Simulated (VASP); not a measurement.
## NiRh: equation of state with PBE

NiRh:

```
Rh Ni
1.0
     1.31413    0.75871    4.11171
    -1.31413    0.75871    4.11171
     0.00000   -1.51742    4.11171
Rh Ni
1 1
Direct
  0.50000 0.50000 0.50000
  0.00000 0.00000 0.00000
```

The cell comes from a database or a generator and needn't be the stable form of this composition.

```json
{"Program": "VASP 6.6.1", "Task": "equation of state", "Functional": "PBE", "Potentials or basis": "VASP PAW PBE potentials, release 64 (Rh_pv, Ni)", "Cutoff": "520 eV", "k mesh": "12 × 12 × 12", "Occupations": "fermi-dirac, width 0.05 eV", "Spin": "collinear spin, ferromagnetic start", "Starting moments": "[0.6, 1.0] μB"}
```

| Property | Result |
| --- | --- |
| Equilibrium volume | 12.76 Å³/atom |
| Bulk modulus at fixed shape and positions | 218 GPa |
| Pressure derivative of the bulk modulus | 2.6 (rough: it moves with the points fitted) |

Energy against volume, from the lowest point:
```
volume (Å³/atom)  energy (meV/atom)
          11.561              86.14
          11.807              53.36
          12.053              28.36
          12.299              11.58
          12.545               2.39
          12.791               0.00
          13.037               3.68
```

All runs of the series together: 40 min on 1 thread of Intel(R) Xeon(R) 6975P-C (Granite Rapids), on a shared host.

Caveat: the fit is doubtful: noisy points or a state that changes with volume; the cell was scaled at fixed shape and fractional positions, which overstates the stiffness of a crystal with free parameters, most of all of layers and chains.
